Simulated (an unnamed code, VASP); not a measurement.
**SnS2 in two plane-wave programs**

One calculation is typed for both programs; each brings its own data sets. How far apart do they land? The structure shown comes from an earlier run, which isn't shown and may have moved the atoms alone.

Program: the unnamed code. Level of theory: plane waves, with VASP 6.6.1 beside it; LDA. Results are calculated unless marked as measured.

## (1) Starting point

It takes space group P-3m1 (No. 164, trigonal). The conventional cell has a = 3.632 Å, b = 3.632 Å, c = 5.704 Å, α = 90.00°, β = 90.00°, γ = 120.00°. Nearest to Sn lie 6 S at 2.56 Å. Nearest to S lie 3 Sn at 2.56 Å. Farther neighbours and most contacts between anions are not listed.

## (2) the unnamed code: elastic constants, LDA

The unnamed code runs on its default PAW (the set named soft_2) files.

Elastic constants are differences of stresses under small strains, so they test the stress and the mesh.

File input.yaml:

```yaml
crystal:
  lattice:
    - [3.6321032275, 0.0, 0.0]
    - [-1.8160516137, 3.1454936642, 0.0]
    - [0.0, 0.0, 5.7041203796]
  atoms:
    - { symbol: Sn, position: [0.0, 0.0, 0.0] }
    - { symbol: S, position: [0.3333333333, 0.6666666667, 0.2572161201] }
    - { symbol: S, position: [0.6666666667, 0.3333333333, 0.7427838799] }
kpoints:
  mp_grid: { grid: [12, 12, 6] }
hamiltonian:
  xc: lda
scf:
  occupations: { method: gaussian, width: 0.02 }
output:
  forces: true
  stress: true
  eigenvalues: true
elastic:
  mode: relaxed_ion
  stencil: two_point
```

Command:

```bash
$ dft run input.yaml --threads 4 --pin off --max-ram 8192MiB --backend cpu --events-out ev --progress --plain --runs-dir out
```

Numbers of over 12 decimals in the logs are rounded to 6 here.

Output:

```text
Engine: dft, aarch64-unknown-linux-gnu
Pseudopotentials: kind: paw
Pseudopotential: Sn, paw, valence charge 14, recommended cutoff 420 eV (normal), Sn.paw
Pseudopotential: S, paw, valence charge 6, recommended cutoff 420 eV (normal), S.paw
Functional definition: SPW92
  exchange = slater_x
  correlation = pw_c
Crystal: 3 atoms, lattice volume = 65.168 Å³
Basis set: ecut = 420 eV, 1243 PW (Γ)
Bands: 17, of which v1, the nominal top of the filled ones, is band 13 counted from 1 (12 counted from 0)
Symmetry: 12 space group operations
Space group: P-3m1 (ITA 164), of the structure as read, at distance tolerance 4.0e-5 Å
k-points: 100 of 864
Non-local potential: Sn, projectors of the file, l = 0: 2, l = 1: 2, l = 2: 2, l = 3: 2
Non-local potential: S, projectors of the file, l = 0: 2, l = 1: 2, l = 2: 2
PAW form: soft (Blöchl's): semilocal exchange-correlation on the pseudo side does not see the compensation charge
PAW frozen core: Sn, regenerated for the run's functional, and the local potential with it (the file was generated under x = pbe(κ = 0.804, μ = 0.219515), c = pbe(β = 0.066725))
PAW frozen core: S, regenerated for the run's functional, and the local potential with it (the file was generated under x = pbe(κ = 0.804, μ = 0.219515), c = pbe(β = 0.066725))
PAW one-centre angular grid: Sn, 590 points (default); XC on 64 Gauss nodes
PAW one-centre angular grid: S, 110 points (default); XC on 64 Gauss nodes
Initial density: superposition of atomic densities (neutral atoms: chi_scale 0, normalization atom), corrected by the library's trained network
Initial wavefunctions: pseudopotential atomic-orbital guess
Functional: x = slater, c = lda
SCF iter   1: F=—  HF=-7619.814533 eV  |F-HF|=—  |Δ(HF+E_count)|=         —  Δρ=7.67e-3  dr2=3.92e-2  ethr=1.77e-3  ⟨swp⟩=6.4  Hψ=10168  notcnv=0
preconditioner: auto → Resta (q_TF=auto, 2.341 Å⁻¹)  ε∞=3.2  [insulator: Δε(μ)=0.995 eV  Ē_g=15.985 eV  σ=0.020 eV  W_gap=1.00  n_scr=22 (ndim 8)  ℏωp=23.5 eV  f_vac=0.014  D(μ)=0.00/eV (n_scr^D=0)  ε∞_Penn≈3.2]
SCF iter   2: F=—  HF=-7619.802521 eV  |F-HF|=—  |Δ(HF+E_count)|=   1.20e-2  Δρ=3.51e-3  dr2=5.28e-3  ethr=1.51e-4  ⟨swp⟩=2.1  Hψ=2970  notcnv=0
SCF iter   3: F=—  HF=-7619.800917 eV  |F-HF|=—  |Δ(HF+E_count)|=   1.60e-3  Δρ=7.14e-4  dr2=2.62e-4  ethr=2.03e-5  ⟨swp⟩=2.0  Hψ=3392  notcnv=0
SCF iter   4: F=—  HF=-7619.800857 eV  |F-HF|=—  |Δ(HF+E_count)|=   6.00e-5  Δρ=2.06e-4  dr2=2.42e-5  ethr=1.01e-6  ⟨swp⟩=2.0  Hψ=2481  notcnv=0
SCF iter   5: F=—  HF=-7619.800856 eV  |F-HF|=—  |Δ(HF+E_count)|=   1.06e-6  Δρ=3.81e-5  dr2=1.21e-6  ethr=9.29e-8  ⟨swp⟩=2.4  Hψ=2873  notcnv=0
SCF iter   6: F=—  HF=-7619.800856 eV  |F-HF|=—  |Δ(HF+E_count)|=   5.58e-7  Δρ=1.05e-5  dr2=7.49e-8  ethr=4.67e-9  ⟨swp⟩=2.0  Hψ=2970  notcnv=0
SCF iter   7: F=—  HF=-7619.800856 eV  |F-HF|=—  |Δ(HF+E_count)|=   2.71e-9  Δρ=2.44e-6  dr2=3.80e-9  ethr=2.88e-10  ⟨swp⟩=2.0  Hψ=3000  notcnv=0
SCF iter   8: F=—  HF=-7619.800856 eV  |F-HF|=—  |Δ(HF+E_count)|=  5.89e-10  Δρ=3.56e-7  dr2=1.18e-10  ethr=1.46e-11  ⟨swp⟩=2.0  Hψ=3000  notcnv=0
SCF iter   9: F=—  HF=-7619.800856 eV  |F-HF|=—  |Δ(HF+E_count)|=  1.36e-11  Δρ=8.67e-8  dr2=5.39e-12  ethr=4.52e-13 (applied; sched 1.00e-12)  ⟨swp⟩=2.0  Hψ=2262  notcnv=0
SCF iter  10: F=—  HF=-7619.800856 eV  |F-HF|=—  |Δ(HF+E_count)|=    0.00e0  Δρ=1.20e-8  dr2=1.18e-13  ethr=2.07e-14 (applied; sched 1.00e-12)  ⟨swp⟩=2.9  Hψ=3278  notcnv=0
SCF iter  11: F=-7619.800856 eV  HF=-7619.800856 eV  |F-HF|=1.82e-12  |Δ(HF+E_count)|=  9.09e-13  Δρ=1.20e-9  dr2=8.04e-16  ethr=1.00e-12  ⟨swp⟩=4.2  Hψ=5503  notcnv=0
SCF 1 converged in 11 iterations: F = -7619.800856 eV  dr2 = 8.04e-16
  greatest PAW one-centre occupation: 0.994 electrons in one spin orbital (limit 2), on the Sn atom at site 0 (counted from 0), in its partial waves of l = 2
relax step   1: F+E_penalty+E_count = -7619.80085607 eV  Δ(F+E_penalty+E_count) = +0.000e0 eV  max|allowed force component| = 4.876e-4 eV/Å  Δτ_max = 0.0000 Å  (11 SCF iters, accepted)
[...]
relax step   1: F+E_penalty+E_count = -7619.80081569 eV  Δ(F+E_penalty+E_count) = +0.000e0 eV  max|allowed force component| = 1.241e-2 eV/Å  Δτ_max = 0.0000 Å  (9 SCF iters, accepted)
[...]
relax step   2: F+E_penalty+E_count = -7619.80084468 eV  Δ(F+E_penalty+E_count) = -2.899e-5 eV  max|allowed force component| = 1.622e-4 eV/Å  Δτ_max = 0.0023 Å  (8 SCF iters, accepted)
[...]
relax step   3: F+E_penalty+E_count = -7619.80084468 eV  Δ(F+E_penalty+E_count) = -2.700e-9 eV  max|allowed force component| = 2.759e-7 eV/Å  Δτ_max = 0.0000 Å  (5 SCF iters, accepted)
iter 1 solved again at ethr=1.00e-12 eV; its pass at ethr=3.10e-3 eV (dr2=1.56e-14 eV) is discarded
SCF iter   1: F=—  HF=-7619.800845 eV  |F-HF|=—  |Δ(HF+E_count)|=         —  Δρ=4.57e-9  dr2=1.75e-14  ethr=1.00e-12  ⟨swp⟩=2.3  Hψ=24570  notcnv=0
SCF iter   2: F=-7619.800845 eV  HF=-7619.800845 eV  |F-HF|=1.82e-12  |Δ(HF+E_count)|=  9.09e-13  Δρ=2.54e-9  dr2=5.65e-15  ethr=1.00e-12  ⟨swp⟩=4.7  Hψ=14577  notcnv=0
SCF 30 converged in 2 iterations: F = -7619.800845 eV  dr2 = 5.65e-15
SCF converged after 8 iterations
Free energy (F): -7619.800856 eV
Harris-Foulkes:  -7619.800856 eV  (|F-HF|=0.00e0)
Internal energy: -7619.800856 eV  (E = F + TS)
E sigma→0 (E₀):  -7619.800856 eV
Fermi energy:    7.563739 eV
--- Per-component energies (eV) ---
  E_band       = -110.911541
  E_kinetic    = 403.301047
  E_local      = -1500.927096  (includes V_loc(G=0)·N_el)
  E_nonlocal   = 33.371379
  E_hartree    = 800.668475
  E_xc         = -570.055001
  E_vxc        = -272.702149  (∫ρ·V_xc dr)
  E_paw        = -5138.373295  (= ΣΔE_a)
  E_vpaw       = -375.291671  (= ΣTr[D̂ρ^β])
  E_aug_tail   = 0.000002  (compensation charges beyond the density's cutoff)
  E_ewald      = -1648.517660
  E_core_change = 0.731293  (= ΣΔE_core)
  E_smearing   = -0.000000  (= −TS)
  E_closure    = 0.000000  (closes the sum)
  Σ components = -7619.800856   (vs F -7619.800856, Δ=0.00e0)
--- Forces (eV/Å), atoms counted from 1 ---
  atom   1  Sn     0.00000000     0.00000000     0.00000000
  atom   2  S     -0.00000000     0.00000000    -0.00000006
  atom   3  S      0.00000000    -0.00000000     0.00000006
  max |Σ_I F_I| component: 1.85e-17 eV/Å
--- Stress (GPa, compression-positive) ---
       -0.007541      -0.000000      -0.000000
       -0.000000      -0.007541       0.000000
        0.000000       0.000000      -0.018887
  P = ⅓ Tr σ = -0.0113 GPa (-0.113 kbar)
--- Band table (eV; the first three rows and the last of 100) ---
  k-point 0: bands = [... 9 lower, 6.1990, 6.4543, 6.4543, 7.0362, 8.6107, 10.2999, 12.1860, 12.1860]
  k-point 1: bands = [... 9 lower, 6.1550, 6.3665, 6.5172, 6.5172, 9.1052, 10.3314, 12.0914, 12.0914]
  k-point 2: bands = [... 9 lower, 6.0968, 6.0968, 6.6142, 6.6142, 9.7177, 10.3888, 11.9139, 11.9139]
  k-point 99: bands = [... 9 lower, 2.5701, 3.0663, 6.6205, 6.6205, 9.9407, 11.9919, 11.9919, 13.7166]
--- Elastic constants: 3 strain directions × 2 members + reference (group order 12) ---
  dense FFT box of the reference and of every strained cell: 25×25×40
  strains applied: 11, 33, 23; error gains: componentwise 1.00 (the most a stress slope's error grows in a printed constant), spectral 1.41 (1 for all six strains in a standard setting)
  reference relaxed by the batch: 3 steps; max|allowed force component| 4.88e-4 eV/Å at the deck's positions, 1.95e-8 at the last accepted step, 5.67e-8 by the solve of record
  largest displacement 4.4e-5 Å; the constants are those of the deck's cell at these positions:
  atoms:
    - { symbol: Sn, position: [0, 0, 0.0] }
    - { symbol: S, position: [0.333333, 0.666667, 0.257224] }
    - { symbol: S, position: [0.666667, 0.333333, 0.742776] }
  C = ∂σ_k/∂η_j (tension-positive GPa; Voigt order 11 22 33 23 13 12):
       133.531     36.987     16.571     -1.006     -0.000     -0.000
        36.987    133.531     16.571      1.006      0.000     -0.000
        16.528     16.528     29.567      0.000     -0.000      0.000
        -1.002      1.002      0.000     11.400     -0.000      0.000
        -0.000      0.000     -0.000     -0.000     11.400     -1.002
        -0.000      0.000     -0.000      0.000     -1.006     48.272
  reference stress σ⁰ (GPa):      0.008      0.008      0.019     -0.000      0.000      0.000
  C* (energy form; C + prestress term) asymmetry max|C*_kj − C*_jk| = 3.119e-2 GPa — a small one proves nothing (zero by symmetry where the batch's group is 432, −43m or m−3m); a large one is finite-difference/SCF noise where every solve meets its electron count
  moduli (Voigt/Reuss/Hill, GPa): K = 48.53/27.49/38.01   G = 29.32/17.73/23.52   E = 58.50   ν = 0.244
  mechanically stable: yes (min eigenvalue of sym C = 11.37 GPa)
  strain η (Voigt 11):  stress-route row diagonal C_11 = 133.53 GPa, energy-path curvature d²(F+E_count+ΔE)/dδ²/Ω₀ = 133.54 GPa
         δ    σ_11 (GPa)             F (eV)   n_scf  n_hpsi   n_pw
    -2.000e-3      -0.2615       -7619.8007488       2   43658   1296   relax 4 steps, max|allowed force component| 3.50e-8 eV/Å
     2.000e-3       0.2726       -7619.8007402       2   43778   1296   relax 3 steps, max|allowed force component| 1.36e-7 eV/Å
  strain η (Voigt 33):  stress-route row diagonal C_33 = 29.57 GPa, energy-path curvature d²(F+E_count+ΔE)/dδ²/Ω₀ = 29.56 GPa
         δ    σ_33 (GPa)             F (eV)   n_scf  n_hpsi   n_pw
    -2.000e-3      -0.0412       -7619.8008446       2   18016   1296   relax 3 steps, max|allowed force component| 1.76e-7 eV/Å
     2.000e-3       0.0771       -7619.8008229       2   18082   1296   relax 3 steps, max|allowed force component| 2.08e-7 eV/Å
  strain η (Voigt 23):  stress-route row diagonal C_44 = 11.40 GPa, energy-path curvature d²(F+E_count+ΔE)/dδ²/Ω₀ = 11.39 GPa
         δ    σ_23 (GPa)             F (eV)   n_scf  n_hpsi   n_pw
    -2.000e-3      -0.0230       -7619.8008454       2   43785   1296   relax 4 steps, max|allowed force component| 2.32e-7 eV/Å
     2.000e-3       0.0226       -7619.8008447       2   43749   1296   relax 3 steps, max|allowed force component| 2.76e-7 eV/Å
```

Wall time 57 s (4 threads of Arm Neoverse V2, shared host); peak memory 0.56 GiB.

(Continued in part 2 of 2.)

[Lines on the potential files, build, host, timing and source positions are cut from VASP's logs without a mark.]

[Logs are printed without paths, hosts, clocks, repeated set-up lines and the standing remarks that a program may print on its own settings, such as how far it seeks lower states.]

[Hosts, paths, dates, database ids (printed as entryN), source tags and the programs' standing remarks are cut or masked in the printed files.]

[VASP runs that did not converge can be left out without a line of their own.]
